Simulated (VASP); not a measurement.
# BiPd (P6_3/mmc) in VASP: a series of runs, part 2 of 3

VASP 6.6.1. Earlier steps stand in the parts before.

## Step 3: Electric field gradients, PBEsol (21.82 Å³/atom)

Contents of INCAR:

```
SYSTEM = BiPd
ALGO = Normal ; EDIFF = 1E-8
ENCUT = 520 ; GGA = PS
ISIF = 2 ; ISMEAR = -1
LASPH = .True. ; LCHARG = .False.
LEFG = .True. ; LREAL = .False.
LWAVE = .False. ; NBANDS = 33
NELM = 100 ; PREC = Accurate
SIGMA = 0.03
```

Contents of KPOINTS:

```
k-points
0
Gamma
  9 9 6
  0 0 0
```

Contents of POSCAR:

```
BiPd
1.0
    4.2158538342      0.0000000000      0.0000000000
   -2.1079269171      3.6510365191      0.0000000000
    0.0000000000      0.0000000000      5.6709697575
Bi Pd
2 2
Direct
    0.3333333333      0.6666666667      0.2500000000
    0.6666666667      0.3333333333      0.7500000000
    0.0000000000      0.0000000000      0.0000000000
    0.0000000000      0.0000000000      0.5000000000
```

Potentials or basis: VASP PAW PBE potentials, release 64 (Bi_d, Pd).

Started as:

```console
> cat potpaw_PBE.64/Bi_d/POTCAR potpaw_PBE.64/Pd/POTCAR > POTCAR
> mpirun -np 1 vasp_std > vasp.out
```

OUTCAR:

```text
SYSTEM = BiPd
   EDIFF = 1E-8
   ENCUT = 520
   GGA = PS
   ISIF = 2
   ISMEAR = -1
   LASPH = .True.
   LREAL = .False.
   NELM = 100
   PREC = Accurate

 ion  position               nearest neighbor table
   1  0.333  0.667  0.250-   3 2.82   4 2.82   3 2.82   4 2.82   3 2.82   4 2.82   2 3.74   2 3.74
                             2 3.74   2 3.74   2 3.74   2 3.74
   2  0.667  0.333  0.750-   3 2.82   4 2.82   3 2.82   4 2.82   3 2.82   4 2.82   1 3.74   1 3.74
                             1 3.74   1 3.74   1 3.74   1 3.74
   3  0.000  0.000  0.000-   1 2.82   2 2.82   2 2.82   1 2.82   2 2.82   1 2.82   4 2.84   4 2.84

   4  0.000  0.000  0.500-   1 2.82   2 2.82   2 2.82   1 2.82   2 2.82   1 2.82   3 2.84   3 2.84

  LATTYP: Found a hexagonal cell.
 ALAT       =     4.2158538342
 C/A-ratio  =     1.3451533143

  Lattice vectors:

 A1 = (   4.2158538342,   0.0000000000,   0.0000000000)
 A2 = (  -2.1079269171,   3.6510365191,   0.0000000000)
 A3 = (   0.0000000000,   0.0000000000,   5.6709697575)

Analysis of symmetry for initial positions (statically):
=====================================================================
 Subroutine PRICEL returns:
 Original cell was already a primitive cell.

 Routine SETGRP: Setting up the symmetry group for a
 hexagonal supercell.

 Subroutine GETGRP returns: Found 24 space group operations
 (whereof 12 operations were pure point group operations)
 out of a pool of 24 trial point group operations.

The static configuration has the point symmetry D_3d.
 The point group associated with its full space group is D_6h.

Analysis of symmetry for dynamics (positions and initial velocities):
[... 1040 lines left out ...]
  Direction    XX          YY          ZZ          XY          YZ          ZX
  --------------------------------------------------------------------------------------
  -------------------------------------------------------------------------------------
  Total        0.8781777      0.8781777      0.3749663     -0.0000000      0.0000000      0.0000000
  in kB       16.1188455     16.1188455      6.8824617     -0.0000000      0.0000000      0.0000000
  external PRESSURE =      13.0400509 kB  Pullay stress =       0.0000000 kB

 VOLUME and BASIS-vectors are now :
 -----------------------------------------------------------------------------
  energy-cutoff  :      520.00
  volume of cell :       87.29
      direct lattice vectors                 reciprocal lattice vectors
     4.215853834  0.000000000  0.000000000     0.237199874  0.136947411  0.000000000
    -2.107926917  3.651036519  0.000000000     0.000000000  0.273894823  0.000000000
     0.000000000  0.000000000  5.670969757     0.000000000  0.000000000  0.176336684

 POSITION                                       TOTAL-FORCE (eV/Angst)
 -----------------------------------------------------------------------------------
     -0.00000      2.43402      1.41774        -0.000000     -0.000000      0.000000
      2.10793      1.21701      4.25323         0.000000      0.000000      0.000000
      0.00000      0.00000      0.00000        -0.000000     -0.000000      0.000000
      0.00000      0.00000      2.83548        -0.000000     -0.000000      0.000000
 -----------------------------------------------------------------------------------
    total drift:                               -0.000000      0.000000      0.000000

  FREE ENERGIE OF THE ION-ELECTRON SYSTEM (eV)
  ---------------------------------------------------
  free  energy   TOTEN  =       -21.8052645772 eV

  energy  without entropy=      -21.7959933444  energy(sigma->0) =      -21.80062896

 Electric field gradients (V/A^2)
---------------------------------------------------------------------
 ion       V_xx      V_yy      V_zz      V_xy      V_xz      V_yz
---------------------------------------------------------------------
   1     -37.578   -37.578    75.157     0.000     0.000    -0.000
   2     -37.578   -37.578    75.157     0.000    -0.000     0.000
   3      24.620    24.620   -49.240    -0.000    -0.000     0.000
   4      24.620    24.620   -49.240    -0.000     0.000    -0.000
---------------------------------------------------------------------

 Electric field gradients after diagonalization (V/A^2)
 (convention: |V_zz| > |V_xx| > |V_yy|)
----------------------------------------------------------------------
 ion       V_xx      V_yy      V_zz     asymmetry (V_yy - V_xx)/ V_zz
----------------------------------------------------------------------
   1     -37.579   -37.578    75.157       0.000
   2     -37.579   -37.578    75.157       0.000
   3      24.620    24.620   -49.240       0.000
   4      24.620    24.620   -49.240       0.000
----------------------------------------------------------------------

           NMR quadrupolar parameters

 Cq : quadrupolar parameter    Cq=e*Q*V_zz/h
 eta: asymmetry parameters     (V_yy - V_xx)/ V_zz
 Q  : nuclear electric quadrupole moment in mb (millibarn)
----------------------------------------------------------------------
 ion       Cq(MHz)       eta       Q (mb)
----------------------------------------------------------------------
   1       0.182       0.000       1.000
   2       0.182       0.000       1.000
   3      -0.119       0.000       1.000
   4      -0.119       0.000       1.000
----------------------------------------------------------------------
```

OSZICAR:

```text
N       E                     dE             d eps       ncg     rms          rms(c)
DAV:   1     0.531544082083E+03    0.53154E+03   -0.25143E+04  3186   0.183E+03
DAV:   2     0.283850120589E+02   -0.50316E+03   -0.48328E+03  3209   0.499E+02
DAV:   3    -0.203115813469E+02   -0.48697E+02   -0.47271E+02  3598   0.161E+02
DAV:   4    -0.220783363425E+02   -0.17668E+01   -0.17603E+01  3760   0.315E+01
DAV:   5    -0.221637638038E+02   -0.85427E-01   -0.85418E-01  4712   0.665E+00    0.771E+00
DAV:   6    -0.219002872731E+02    0.26348E+00   -0.68016E-01  3672   0.667E+00    0.386E+00
DAV:   7    -0.218295202770E+02    0.70767E-01   -0.16832E-01  3977   0.391E+00    0.212E+00
DAV:   8    -0.218062689087E+02    0.23251E-01   -0.92594E-02  3445   0.219E+00    0.327E-01
DAV:   9    -0.218053250270E+02    0.94388E-03   -0.75723E-03  3969   0.907E-01    0.703E-02
DAV:  10    -0.218052601299E+02    0.64897E-04   -0.34056E-04  4150   0.207E-01    0.303E-02
DAV:  11    -0.218052650091E+02   -0.48791E-05   -0.40742E-05  3850   0.393E-02    0.510E-03
DAV:  12    -0.218052649039E+02    0.10516E-06   -0.38087E-06  4369   0.149E-02    0.343E-03
DAV:  13    -0.218052646967E+02    0.20720E-06   -0.46985E-07  3536   0.621E-03    0.757E-04
DAV:  14    -0.218052645617E+02    0.13504E-06   -0.56968E-08  3674   0.254E-03    0.271E-04
DAV:  15    -0.218052645890E+02   -0.27340E-07   -0.37910E-09  1844   0.510E-04    0.969E-05
DAV:  16    -0.218052645758E+02    0.13166E-07   -0.82622E-10  1692   0.290E-04    0.312E-05
DAV:  17    -0.218052645772E+02   -0.13724E-08   -0.28333E-10  1667   0.163E-04
   1 F= -.21805265E+02 E0= -.21800629E+02  d E =-.927123E-02
```

stdout:

```text
POSCAR found type information on POSCAR BiPd
 POSCAR found :  2 types and       4 ions
 scaLAPACK will be used
 -----------------------------------------------------------------------------
|                                                                             |
|                                                                             |
|     You enforced a specific xc type in the INCAR file but a different       |
|     I HOPE YOU KNOW WHAT YOU ARE DOING!                                     |
|                                                                             |
 -----------------------------------------------------------------------------

 LDA part: xc-table for (Slater+PW92), standard interpolation
 POSCAR, INCAR and KPOINTS ok, starting setup
 FFT: planning ... GRIDC
 FFT: planning ... GRID_SOFT
 FFT: planning ... GRID
 WAVECAR not read
 entering main loop
ion   1

ion   2

ion   3

ion   4
```

Run time: 77 s. Hardware: 1 thread of Intel Xeon 6975P-C (Granite Rapids), shared host; peak memory 0.26 GiB.

What came out:

* Free energy: -21.8053 eV
* Pressure: 1.3 GPa
* Band gap on the k mesh: zero (bands 25 and 26 overlap by 4.03 eV)
* Largest electric field gradient by atom: Bi +75.2; Pd -49.2 V/Å²

Stress tensor (GPa, compression positive):
```
1.61 0.00 0.00
0.00 1.61 0.00
0.00 0.00 0.69
```

Electric field gradients, principal values (V/Å²):
```csv
atom,least,middle,greatest (by size)
1 Bi,-37.578,-37.579,75.157
2 Bi,-37.578,-37.579,75.157
3 Pd,24.620,24.620,-49.240
4 Pd,24.620,24.620,-49.240
```

Caveat: without QUAD_EFG the Cq values of the log hold for a quadrupole moment of 1 mb, not for the nuclei; the PAW data sets were made with another functional, which shifts forces and pressure a little; spin-orbit coupling is left out, which moves the levels of the heavy elements.

## Step 4: Electric field gradients, PBEsol (zz strain of +1 %)

Contents of INCAR:

```
SYSTEM = BiPd
PREC = Accurate
ENCUT = 520
EDIFF = 1E-8
ISMEAR = -1
SIGMA = 0.03
LREAL = .False.
LASPH = .True.
NELM = 60
ALGO = Normal
ISIF = 2
LWAVE = .False.
LCHARG = .False.
GGA = PS
LEFG = .True.
NBANDS = 33
```

Contents of KPOINTS:

```
regular mesh
0
Gamma
  9 9 6
  0 0 0
```

Contents of POSCAR:

```
BiPd
1.0
    4.2300011007      0.0000000000      0.0000000000
   -2.1150005504      3.6632884113      0.0000000000
    0.0000000000      0.0000000000      5.7469000000
Bi Pd
2 2
Direct
    0.3333333333      0.6666666667      0.2500000000
    0.6666666667      0.3333333333      0.7500000000
    0.0000000000      0.0000000000      0.0000000000
    0.0000000000      0.0000000000      0.5000000000
```

Potentials or basis: VASP PAW PBE potentials, release 64 (Bi_d, Pd).

Started as:

```console
> cat potpaw_PBE.64/Bi_d/POTCAR potpaw_PBE.64/Pd/POTCAR > POTCAR
> mpirun -np 1 vasp_std > vasp.out
```

OUTCAR:

```text
SYSTEM = BiPd
   PREC = Accurate
   ENCUT = 520
   EDIFF = 1E-8
   ISMEAR = -1
   LREAL = .False.
   LASPH = .True.
   NELM = 60
   ISIF = 2
   GGA = PS

 ion  position               nearest neighbor table
   1  0.333  0.667  0.250-   3 2.83   4 2.83   3 2.83   4 2.83   3 2.83   4 2.83   2 3.77   2 3.77
                             2 3.77   2 3.77   2 3.77   2 3.77
   2  0.667  0.333  0.750-   3 2.83   4 2.83   3 2.83   4 2.83   3 2.83   4 2.83   1 3.77   1 3.77
                             1 3.77   1 3.77   1 3.77   1 3.77
   3  0.000  0.000  0.000-   1 2.83   2 2.83   2 2.83   1 2.83   2 2.83   1 2.83   4 2.87   4 2.87

   4  0.000  0.000  0.500-   1 2.83   2 2.83   2 2.83   1 2.83   2 2.83   1 2.83   3 2.87   3 2.87

  LATTYP: Found a hexagonal cell.
 ALAT       =     4.2300011007
 C/A-ratio  =     1.3586048474

  Lattice vectors:

 A1 = (   4.2300011007,   0.0000000000,   0.0000000000)
 A2 = (  -2.1150005504,   3.6632884113,   0.0000000000)
 A3 = (   0.0000000000,   0.0000000000,   5.7469000000)

Analysis of symmetry for initial positions (statically):
=====================================================================
 Subroutine PRICEL returns:
[... 1073 lines left out ...]
      0.00000      0.00000      0.00000        -0.000000      0.000000      0.000000
      0.00000      0.00000      2.87345        -0.000000      0.000000      0.000000
 -----------------------------------------------------------------------------------
    total drift:                               -0.000000      0.000000      0.000000

  FREE ENERGIE OF THE ION-ELECTRON SYSTEM (eV)
  ---------------------------------------------------
  free  energy   TOTEN  =       -21.8049145961 eV

  energy  without entropy=      -21.7963738184  energy(sigma->0) =      -21.80064421

 Electric field gradients (V/A^2)
---------------------------------------------------------------------
 ion       V_xx      V_yy      V_zz      V_xy      V_xz      V_yz
---------------------------------------------------------------------
   1     -30.539   -30.538    61.077     0.001     0.000    -0.000
   2     -30.539   -30.538    61.077     0.001    -0.000     0.000
   3      22.983    22.983   -45.966    -0.000    -0.000     0.000
   4      22.983    22.983   -45.966    -0.000     0.000    -0.000
---------------------------------------------------------------------

 Electric field gradients after diagonalization (V/A^2)
 (convention: |V_zz| > |V_xx| > |V_yy|)
----------------------------------------------------------------------
 ion       V_xx      V_yy      V_zz     asymmetry (V_yy - V_xx)/ V_zz
----------------------------------------------------------------------
   1     -30.539   -30.538    61.077       0.000
   2     -30.539   -30.538    61.077       0.000
   3      22.983    22.983   -45.966       0.000
   4      22.983    22.983   -45.966       0.000
----------------------------------------------------------------------

           NMR quadrupolar parameters

 Cq : quadrupolar parameter    Cq=e*Q*V_zz/h
 eta: asymmetry parameters     (V_yy - V_xx)/ V_zz
 Q  : nuclear electric quadrupole moment in mb (millibarn)
----------------------------------------------------------------------
 ion       Cq(MHz)       eta       Q (mb)
----------------------------------------------------------------------
   1       0.148       0.000       1.000
   2       0.148       0.000       1.000
   3      -0.111       0.000       1.000
   4      -0.111       0.000       1.000
----------------------------------------------------------------------
```

OSZICAR:

```text
N       E                     dE             d eps       ncg     rms          rms(c)
DAV:   1     0.529381084700E+03    0.52938E+03   -0.24785E+04  3176   0.182E+03
DAV:   2     0.281176748560E+02   -0.50126E+03   -0.48094E+03  3208   0.496E+02
DAV:   3    -0.203198593160E+02   -0.48438E+02   -0.47103E+02  3684   0.161E+02
DAV:   4    -0.220630143953E+02   -0.17432E+01   -0.17364E+01  3679   0.314E+01
DAV:   5    -0.221493656563E+02   -0.86351E-01   -0.86340E-01  4753   0.661E+00    0.722E+00
DAV:   6    -0.218946043063E+02    0.25476E+00   -0.65157E-01  3656   0.657E+00    0.358E+00
DAV:   7    -0.218270225593E+02    0.67582E-01   -0.15460E-01  3980   0.372E+00    0.199E+00
DAV:   8    -0.218058732729E+02    0.21149E-01   -0.87544E-02  3425   0.211E+00    0.323E-01
DAV:   9    -0.218049577021E+02    0.91557E-03   -0.69926E-03  3970   0.865E-01    0.670E-02
DAV:  10    -0.218049094386E+02    0.48263E-04   -0.29801E-04  4121   0.190E-01    0.304E-02
DAV:  11    -0.218049149493E+02   -0.55107E-05   -0.34594E-05  3864   0.360E-02    0.507E-03
DAV:  12    -0.218049148992E+02    0.50042E-07   -0.33071E-06  4361   0.142E-02    0.310E-03
DAV:  13    -0.218049146849E+02    0.21438E-06   -0.34968E-07  3557   0.454E-03    0.569E-04
DAV:  14    -0.218049145859E+02    0.99007E-07   -0.38473E-08  3523   0.200E-03    0.261E-04
DAV:  15    -0.218049146072E+02   -0.21317E-07   -0.29759E-09  1843   0.400E-04    0.607E-05
DAV:  16    -0.218049145961E+02    0.11044E-07   -0.57504E-10  1710   0.213E-04    0.234E-05
DAV:  17    -0.218049145961E+02    0.00000E+00   -0.20028E-10  1666   0.130E-04
   1 F= -.21804915E+02 E0= -.21800644E+02  d E =-.854078E-02
```

stdout:

```text
POSCAR found type information on POSCAR BiPd
 POSCAR found :  2 types and       4 ions
 scaLAPACK will be used
 -----------------------------------------------------------------------------
|                                                                             |
|                                                                             |
|     You enforced a specific xc type in the INCAR file but a different       |
|     I HOPE YOU KNOW WHAT YOU ARE DOING!                                     |
|                                                                             |
 -----------------------------------------------------------------------------

 LDA part: xc-table for (Slater+PW92), standard interpolation
 POSCAR, INCAR and KPOINTS ok, starting setup
 FFT: planning ... GRIDC
 FFT: planning ... GRID_SOFT
 FFT: planning ... GRID
 WAVECAR not read
 entering main loop
ion   1

ion   2

ion   3

ion   4
```

Run time: 74 s. Hardware: 1 thread of Intel Xeon 6975P-C (Granite Rapids), shared host; peak memory 0.28 GiB.

What came out:

- Free energy: -21.8049 eV
- Pressure: -0.8 GPa
- Band gap on the k mesh: zero (bands 25 and 26 overlap by 3.95 eV)
- Largest electric field gradient by atom: Bi +61.1; Pd -46.0 V/Å²

Stress tensor (GPa, compression positive):
```
-0.36  0.00  0.00
 0.00 -0.36  0.00
 0.00  0.00 -1.65
```

Electric field gradients, principal values (V/Å²):
```csv
atom,least,middle,greatest (by size)
1 Bi,-30.538,-30.539,61.077
2 Bi,-30.538,-30.539,61.077
3 Pd,22.983,22.983,-45.966
4 Pd,22.983,22.983,-45.966
```

Caveat: the cell differs from its parent crystal (zz strain of +1 %); without QUAD_EFG the Cq values of the log hold for a quadrupole moment of 1 mb, not for the nuclei; the PAW data sets were made with another functional, which shifts forces and pressure a little; spin-orbit coupling is left out, which moves the levels of the heavy elements.

(Continued in part 3 of 3.)
